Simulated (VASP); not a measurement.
# Si: single point with PBE

Si:

```
Si
1.0
     0.00000    2.88859    2.87834
     2.43736    0.00000    2.87834
     2.43736    2.88859    0.00000
Si
2
Cartesian
  2.4374 2.8886 2.8783
  3.6560 4.3329 4.3175
```

This cell differs from its parent crystal: strain +e along x and -e along y -0.0825, strain +e along z and -e/2 along x and y +0.0525.

```
Program                : VASP 6.6.1
Task                   : single point
Functional             : PBE
Potentials or basis    : VASP PAW PBE potentials, release 64 (Si)
Cutoff                 : 520 eV
k mesh                 : 8 × 8 × 8
Occupations            : gaussian, width 0.05 eV
Spin                   : no spin polarisation
Dipole correction      : no
Further INCAR settings : ALGO = Normal; EDIFF = 1e-06; NBANDS = 11
```

```yaml
Pressure: -0.4 GPa
Band_gap_on_the_k_mesh: zero (bands 4 and 5 overlap by 1.03 eV)
```

Stress tensor (GPa, compression positive):
```
 6.49  0.00  0.00
 0.00 -4.14  0.00
 0.00  0.00 -3.63
```

Levels at points of the mesh, in eV from the Fermi level:
```csv
k point,band 1,band 2,band 3,band 4,band 5,band 6,band 7,band 8
"(0.00, 0.00, 0.00)",-11.94,-0.40,-0.37,0.60,2.20,2.84,2.85,2.88
"(0.50, 0.00, 0.00)",-9.60,-6.97,-1.93,-0.61,0.81,2.68,4.59,8.00
"(0.50, 0.50, 0.00)",-8.13,-8.13,-2.38,-2.38,1.17,1.17,8.31,8.31
"(0.50, 0.00, 0.50)",-8.15,-8.15,-2.36,-2.36,1.19,1.19,8.35,8.35
"(0.00, 0.50, 0.50)",-7.20,-7.20,-3.65,-3.65,-0.13,-0.13,9.68,9.68
```

Wall time 67 s on 1 thread of AMD EPYC 7R13, with other jobs on the host, peak memory 0.14 GiB.

Caveat: the cell differs from its parent crystal (strain +e along x and -e along y -0.0825, strain +e along z and -e/2 along x and y +0.0525); semilocal functionals underestimate gaps, so a narrow gap can read as zero.
